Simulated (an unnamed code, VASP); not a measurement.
## InSe: VASP beside the unnamed code

One calculation is typed for both programs; each brings its own data sets. How far apart do they land? The cell is taken from a series of runs on this material, whose earlier steps may have relaxed, scaled, displaced or heated it; both programs get it as it stands.

Method: plane waves, with VASP 6.6.1 beside it; PBEsol, in the unnamed code.

## 1. Starting point

Symmetry: C2/m, No. 12, monoclinic system. The conventional cell has a = 11.749 Å, b = 4.111 Å, c = 4.564 Å, α = 90.00°, β = 110.64°, γ = 90.00°. Nearest to In lie 3 Se at 2.67 to 2.70 Å and 1 In at 2.79 Å. Se has 3 In at 2.67 to 2.70 Å nearest. Farther neighbours and most contacts between anions are not listed.

Structure file:

```xyz
4
Lattice="5.8746 -2.0553 -0.0054 5.8746 2.0553 -0.0054 -1.6051 0.0000 4.2720" Properties=species:S:1:pos:R:3 pbc="T T T"
In   10.3608    0.0000    0.1146
In   -0.2167    0.0000    4.1466
Se    6.6692    0.0000    2.7161
Se    3.4750    0.0000    1.5452
```

## 2. VASP: zone-centre phonons, PBEsol

Second derivatives magnify differences that forces hide, and they need a tight electronic threshold.

Lines of VASP's logs that name or quote its potential files are left out.

File INCAR:

```
SYSTEM = InSe
PREC = Accurate
ENCUT = 500
EDIFF = 1E-08
NELM = 120
ISMEAR = -1
SIGMA = 0.026
LREAL = .FALSE.
ALGO = Normal
GGA = PS
NBANDS = 25
LORBIT = 11
LWAVE = .FALSE.
LCHARG = .FALSE.
ISIF = 2
IBRION = 8
LASPH = .TRUE.
GGA_COMPAT = .FALSE.
EFERMI = MIDGAP
KPAR = 2
```

File POSCAR:

```
InSe
1.0
    5.8745998112     -2.0553094317     -0.0053857852
    5.8745998112      2.0553094317     -0.0053857852
   -1.6050948380      0.0000000000      4.2720322025
In Se
2 2
Direct
    0.8858004622      0.8858004622      0.0290623430
    0.1141995378      0.1141995378      0.9709376570
    0.6547072593      0.6547072593      0.6374291202
    0.3452927407      0.3452927407      0.3625708798
```

File KPOINTS:

```
Automatic mesh
0
Gamma
10 10 8
0 0 0
```

The projector-augmented-wave data sets are In_d and Se (PBE family, release 64).

The run is started by

```bash
$ mpirun -np 2 vasp_std
```

Numbers of over 12 decimals in the logs are rounded to 6 here.

Log:

```text
[banner, memory and clock lines left out]
running    2 mpi-ranks, on    1 nodes
 distrk:  each k-point on    1 cores,    2 groups
 distr:  one band on    1 cores,    1 groups

 POSCAR found type information on POSCAR InSe
 POSCAR found :  2 types and       4 ions
|                                                                             |
|               ----> ADVICE to this user running VASP <----                  |
|                                                                             |
|     You enforced a specific xc type in the INCAR file but a different       |
|     [... a line on the potential file left out ...]
|     I HOPE YOU KNOW WHAT YOU ARE DOING!                                     |
|                                                                             |

 LDA part: xc-table for (Slater+PW92), standard interpolation
 POSCAR, INCAR and KPOINTS ok, starting setup
 FFT: planning ... GRIDC
 FFT: planning ... GRID_SOFT
 FFT: planning ... GRID
 WAVECAR not read
 entering main loop
       N       E                     dE             d eps       ncg     rms          rms(c)
DAV:   1     0.322741691834E+03    0.32274E+03   -0.17497E+04 11350   0.170E+03
DAV:   2     0.203762223369E+02   -0.30237E+03   -0.29602E+03 11528   0.402E+02
DAV:   3    -0.146348466517E+02   -0.35011E+02   -0.34453E+02 14803   0.146E+02
DAV:   4    -0.159680943967E+02   -0.13332E+01   -0.13305E+01 12978   0.299E+01
DAV:   5    -0.160154211866E+02   -0.47327E-01   -0.47317E-01 17708   0.554E+00    0.629E+00
DAV:   6    -0.155861202988E+02    0.42930E+00   -0.89428E-01 15761   0.167E+01    0.373E+00
DAV:   7    -0.155566749512E+02    0.29445E-01   -0.32850E-01 17816   0.514E+00    0.110E+00
DAV:   8    -0.155527691486E+02    0.39058E-02   -0.41077E-02 17098   0.238E+00    0.526E-01
DAV:   9    -0.155525536115E+02    0.21554E-03   -0.46071E-03 17339   0.756E-01    0.175E-01
DAV:  10    -0.155525469561E+02    0.66554E-05   -0.40212E-04 14069   0.165E-01    0.906E-02
DAV:  11    -0.155525566968E+02   -0.97407E-05   -0.12855E-04 16482   0.146E-01    0.240E-02
DAV:  12    -0.155525528433E+02    0.38535E-05   -0.20216E-05 16980   0.502E-02    0.163E-02
DAV:  13    -0.155525529705E+02   -0.12719E-06   -0.22735E-06 16695   0.956E-03    0.668E-03
DAV:  14    -0.155525529095E+02    0.60981E-07   -0.53500E-07 15752   0.109E-02    0.202E-03
DAV:  15    -0.155525528872E+02    0.22323E-07   -0.49721E-08 11121   0.205E-03    0.409E-04
DAV:  16    -0.155525528892E+02   -0.19973E-08   -0.50168E-09  6783   0.590E-04
   1 F= -.15552553E+02 E0= -.15552553E+02  d E =-.437080E-08
 Linear response reoptimize wavefunctions to high precision
DAV:   1    -0.155525528877E+02    0.15079E-08   -0.16486E-09  8263   0.558E-04
DAV:   2    -0.155525528877E+02   -0.97316E-10   -0.64151E-10  6373   0.236E-04
 Linear response DOF=           6
 Linear response progress:
  Degree of freedom:   1/  6
       N       E                     dE             d eps       ncg     rms          rms(c)
RMM:   1    -0.239405769580E+00   -0.23941E+00   -0.10376E-01 15695   0.441E+00
RMM:   2    -0.241598076335E+00   -0.21923E-02   -0.22186E-02 18106   0.115E+00    0.129E-01
RMM:   3    -0.241571809578E+00    0.26267E-04   -0.27807E-03 20417   0.391E-01    0.583E-02
RMM:   4    -0.241392958022E+00    0.17885E-03   -0.30981E-04 20997   0.132E-01    0.380E-02
RMM:   5    -0.241357766468E+00    0.35192E-04   -0.45489E-05 20709   0.506E-02    0.130E-02
RMM:   6    -0.241357803439E+00   -0.36971E-07   -0.88204E-06 21814   0.220E-02    0.401E-03
RMM:   7    -0.241371828606E+00   -0.14025E-04   -0.15468E-06 21619   0.794E-03    0.231E-03
RMM:   8    -0.241375778288E+00   -0.39497E-05   -0.65558E-07 22390   0.331E-03    0.913E-04
RMM:   9    -0.241374938097E+00    0.84019E-06   -0.19430E-07 22964   0.139E-03    0.398E-04
RMM:  10    -0.241374529258E+00    0.40884E-06   -0.69682E-08 22539   0.688E-04    0.274E-04
RMM:  11    -0.241374018255E+00    0.51100E-06    0.23025E-07 21323   0.415E-04    0.297E-04
RMM:  12    -0.241373999942E+00    0.18313E-07    0.15289E-07 24434   0.256E-04    0.447E-04
RMM:  13    -0.241374131665E+00   -0.13172E-06    0.10084E-07 20737   0.186E-04    0.226E-04
RMM:  14    -0.241374156190E+00   -0.24526E-07    0.42649E-08 23137   0.135E-04    0.219E-04
RMM:  15    -0.241374170460E+00   -0.14270E-07    0.21258E-08 22113   0.115E-04    0.174E-04
RMM:  16    -0.241374167849E+00    0.26117E-08    0.12003E-08 22363   0.105E-04    0.123E-04
 first order change of Fermi-energy  -0.46436E+00
 force on displaced ion       1 direction 1 :  -9.512   0.000   0.129
 Linear response progress:
  Degree of freedom:   2/  6
       N       E                     dE             d eps       ncg     rms          rms(c)
RMM:   1    -0.234312504416E+00   -0.23431E+00   -0.10077E-01 28295   0.436E+00
RMM:   2    -0.236464475928E+00   -0.21520E-02   -0.16886E-02 32211   0.103E+00    0.934E-02
RMM:   3    -0.236477589565E+00   -0.13114E-04   -0.22332E-03 36462   0.339E-01    0.374E-02
RMM:   4    -0.236307518962E+00    0.17007E-03   -0.21532E-04 37210   0.117E-01    0.269E-02
RMM:   5    -0.236249199440E+00    0.58320E-04   -0.37470E-05 38442   0.436E-02    0.872E-03
RMM:   6    -0.236217591988E+00    0.31607E-04   -0.75665E-06 38437   0.178E-02    0.167E-03
RMM:   7    -0.236215820742E+00    0.17712E-05   -0.26354E-06 39354   0.618E-03    0.968E-04
RMM:   8    -0.236212655221E+00    0.31655E-05   -0.11992E-06 38358   0.265E-03    0.289E-04
RMM:   9    -0.236213490028E+00   -0.83481E-06   -0.15597E-07 40099   0.127E-03    0.231E-04
RMM:  10    -0.236213365541E+00    0.12449E-06   -0.82482E-08 41282   0.669E-04    0.770E-05
RMM:  11    -0.236213198647E+00    0.16689E-06   -0.18014E-08 41365   0.380E-04    0.500E-05
RMM:  12    -0.236213113134E+00    0.85513E-07    0.32689E-08 40349   0.240E-04    0.931E-06
RMM:  13    -0.236213125772E+00   -0.12638E-07    0.15132E-08 41075   0.173E-04    0.224E-05
RMM:  14    -0.236213123201E+00    0.25710E-08    0.14894E-08 42033   0.135E-04    0.259E-05
 first order change of Fermi-energy  -0.27873E-02
 force on displaced ion       1 direction 2 :  -0.000  -3.451   0.000
 Linear response progress:
  Degree of freedom:   3/  6
       N       E                     dE             d eps       ncg     rms          rms(c)
RMM:   1    -0.236660540339E+00   -0.23666E+00   -0.91357E-02 15736   0.446E+00
RMM:   2    -0.238543035642E+00   -0.18825E-02   -0.17305E-02 18067   0.106E+00    0.101E-01
RMM:   3    -0.238531387889E+00    0.11648E-04   -0.23195E-03 20504   0.345E-01    0.375E-02
RMM:   4    -0.238323369109E+00    0.20802E-03   -0.22269E-04 20733   0.120E-01    0.274E-02
RMM:   5    -0.238235314777E+00    0.88054E-04   -0.36500E-05 21044   0.440E-02    0.113E-02
RMM:   6    -0.238193567750E+00    0.41747E-04   -0.64619E-06 21165   0.193E-02    0.160E-03
RMM:   7    -0.238201931422E+00   -0.83637E-05   -0.69345E-07 22175   0.685E-03    0.128E-03
RMM:   8    -0.238204911509E+00   -0.29801E-05   -0.44435E-07 21862   0.306E-03    0.394E-04
RMM:   9    -0.238205155544E+00   -0.24403E-06    0.33171E-08 22694   0.131E-03    0.304E-04
RMM:  10    -0.238204823648E+00    0.33190E-06    0.66776E-08 22445   0.675E-04    0.104E-04
RMM:  11    -0.238204738499E+00    0.85150E-07    0.11584E-07 22258   0.404E-04    0.785E-05
RMM:  12    -0.238204607905E+00    0.13059E-06    0.12070E-07 23068   0.254E-04    0.281E-05
RMM:  13    -0.238204589914E+00    0.17991E-07    0.15931E-08 22232   0.182E-04    0.271E-05
RMM:  14    -0.238204544836E+00    0.45078E-07    0.30033E-08 22904   0.142E-04    0.425E-06
RMM:  15    -0.238204550054E+00   -0.52174E-08   -0.10090E-09 23214   0.121E-04    0.150E-05
 first order change of Fermi-energy   0.17021E+00
 force on displaced ion       1 direction 3 :   0.128   0.000  -4.018
 Linear response progress:
  Degree of freedom:   4/  6
       N       E                     dE             d eps       ncg     rms          rms(c)
RMM:   1    -0.923829011165E-01   -0.92383E-01    0.96065E-02 26876   0.141E+00
RMM:   2    -0.908583698681E-01    0.15245E-02   -0.16523E-03 16663   0.474E-01    0.108E-01
RMM:   3    -0.911975860569E-01   -0.33922E-03   -0.81080E-04 19807   0.199E-01    0.422E-02
RMM:   4    -0.913645157675E-01   -0.16693E-03   -0.11797E-04 20521   0.679E-02    0.131E-02
RMM:   5    -0.913949085668E-01   -0.30393E-04   -0.15757E-05 22384   0.244E-02    0.740E-03
RMM:   6    -0.913875359076E-01    0.73727E-05   -0.24037E-06 21662   0.807E-03    0.493E-03
RMM:   7    -0.913893064953E-01   -0.17706E-05   -0.16344E-07 21478   0.245E-03    0.282E-03
RMM:   8    -0.913907316997E-01   -0.14252E-05   -0.61752E-08 20969   0.112E-03    0.613E-04
RMM:   9    -0.913912669616E-01   -0.53526E-06    0.29895E-08 20272   0.598E-04    0.537E-04
RMM:  10    -0.913912985645E-01   -0.31603E-07   -0.55411E-08 23348   0.257E-04    0.474E-04
RMM:  11    -0.913913056030E-01   -0.70385E-08   -0.71026E-09 22236   0.142E-04    0.257E-04
 first order change of Fermi-energy   0.22982E+00
 force on displaced ion       3 direction 1 :  -4.897   0.000  -0.683
 Linear response progress:
  Degree of freedom:   5/  6
       N       E                     dE             d eps       ncg     rms          rms(c)
RMM:   1    -0.857849392602E-01   -0.85785E-01    0.89556E-02 41714   0.142E+00
RMM:   2    -0.839222262720E-01    0.18627E-02   -0.15810E-03 29808   0.469E-01    0.109E-01
RMM:   3    -0.844595481823E-01   -0.53732E-03   -0.90587E-04 37394   0.190E-01    0.437E-02
RMM:   4    -0.847008555509E-01   -0.24131E-03   -0.13124E-04 37391   0.628E-02    0.127E-02
RMM:   5    -0.847488197502E-01   -0.47964E-04   -0.12180E-05 39363   0.202E-02    0.653E-03
RMM:   6    -0.847410783274E-01    0.77414E-05   -0.20049E-06 37993   0.771E-03    0.196E-03
RMM:   7    -0.847432274470E-01   -0.21491E-05   -0.20195E-07 38854   0.230E-03    0.104E-03
RMM:   8    -0.847441011661E-01   -0.87372E-06   -0.52175E-08 39798   0.920E-04    0.432E-04
RMM:   9    -0.847440040088E-01    0.97157E-07    0.52956E-08 41090   0.363E-04    0.111E-04
RMM:  10    -0.847440409447E-01   -0.36936E-07   -0.89294E-09 40879   0.185E-04    0.535E-05
RMM:  11    -0.847440630819E-01   -0.22137E-07   -0.11229E-08 42145   0.115E-04    0.132E-05
RMM:  12    -0.847440826054E-01   -0.19524E-07    0.20478E-08 40141   0.918E-05    0.165E-05
RMM:  13    -0.847440920569E-01   -0.94514E-08   -0.22530E-09 40415   0.819E-05    0.800E-07
 first order change of Fermi-energy   0.22796E-02
 force on displaced ion       3 direction 2 :   0.001  -4.975   0.002
 Linear response progress:
  Degree of freedom:   6/  6
       N       E                     dE             d eps       ncg     rms          rms(c)
RMM:   1    -0.885219003437E-01   -0.88522E-01    0.99035E-02 22871   0.155E+00
RMM:   2    -0.875505328528E-01    0.97137E-03   -0.13704E-03 17892   0.435E-01    0.116E-01
RMM:   3    -0.879325476566E-01   -0.38201E-03   -0.73776E-04 21061   0.168E-01    0.453E-02
RMM:   4    -0.880843757848E-01   -0.15183E-03   -0.89668E-05 19608   0.532E-02    0.164E-02
RMM:   5    -0.881489530566E-01   -0.64577E-04   -0.21420E-05 21631   0.280E-02    0.603E-03
RMM:   6    -0.881351360668E-01    0.13817E-04   -0.24862E-06 21866   0.809E-03    0.309E-03
RMM:   7    -0.881371545322E-01   -0.20185E-05   -0.31644E-07 22619   0.240E-03    0.224E-03
RMM:   8    -0.881364261678E-01    0.72836E-06    0.67567E-08 21052   0.907E-04    0.802E-04
RMM:   9    -0.881372756332E-01   -0.84947E-06    0.92378E-09 22039   0.457E-04    0.151E-04
RMM:  10    -0.881372490409E-01    0.26592E-07   -0.57061E-08 24776   0.208E-04    0.121E-04
RMM:  11    -0.881372556627E-01   -0.66219E-08   -0.83670E-08 21468   0.115E-04    0.260E-05
 first order change of Fermi-energy   0.49558E+00
 force on displaced ion       3 direction 3 :  -0.683   0.000  -5.951
 Linear response finished
```

(Continued in part 2 of 3.)

[Lines on the potential files, build, host, timing and source positions are cut from VASP's logs without a mark.]

[Logs are printed without paths, hosts, clocks, repeated set-up lines and the standing remarks that a program may print on its own settings, such as how far it seeks lower states.]

[Hosts, paths, dates, database ids (printed as entryN), source tags and the programs' standing remarks are cut or masked in the printed files.]

[VASP runs that did not converge can be left out without a line of their own.]
